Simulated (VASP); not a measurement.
Write the native input for VASP 6.6.1 that does the following.

```yaml
Task: md scan
Functional: PBE
Potentials_or_basis: VASP PAW PBE potentials, release 64 (Ti)
Cutoff: 300 eV
k_mesh: 13 × 13 × 10
Occupations: methfessel-paxton, width 0.15 eV
Spin: no spin polarisation
Mode_name: transverse mode at X
Step_ang: 0.02
Start_ang: -0.08
Mode_mass_amu: 23.9335
Ladder: scan
Ladder_role: point
Ladder_axis: ENCUT
Ladder_value: 300
Further_INCAR_settings: ALGO = Normal; EDIFF = 1e-07; ISYM = 0; IBRION = 0; POTIM = 1; NSW = 9
```

The structure of Ti lies in POSCAR:

```
Ti
1.0
    2.0300000000      2.0300000000      0.0000000000
   -2.0300000000      2.0300000000      0.0000000000
    0.0000000000      0.0000000000      4.0600000000
Ti
2
Direct
   -0.0098522167      0.0098522167      0.0000000000
    0.5098522167      0.4901477833      0.5000000000

    0.0100000000   0.0000000000   0.0000000000
   -0.0100000000   0.0000000000   0.0000000000
```

This isn't the form of Ti at room conditions, which is hcp.

One way to write it, as run:

INCAR

```
ALGO = Normal
EDIFF = 1E-7
ENCUT = 300
GGA = PE
IBRION = 0
ISMEAR = 1
ISYM = 0
KPAR = 2
LASPH = T
LCHARG = F
LREAL = F
LWAVE = F
NELMIN = 4
NSW = 9
POTIM = 1
PREC = Accurate
SIGMA = 0.15
SMASS = -2
```

KPOINTS

```
Automatic mesh
0
Gamma
  13 13 10
  0 0 0
```

Potentials or basis: VASP PAW PBE potentials, release 64 (Ti).

Launch:

```bash
$ cat potpaw_PBE.64/Ti/POTCAR > POTCAR
$ mpirun -np 2 vasp_std > vasp.out
```

It took 84 s on 2 MPI ranks on Intel(R) Xeon(R) Platinum 8259CL CPU @ 2.50GHz (Skylake/Cascade Lake), on a shared host, peak memory 0.29 GiB a rank.
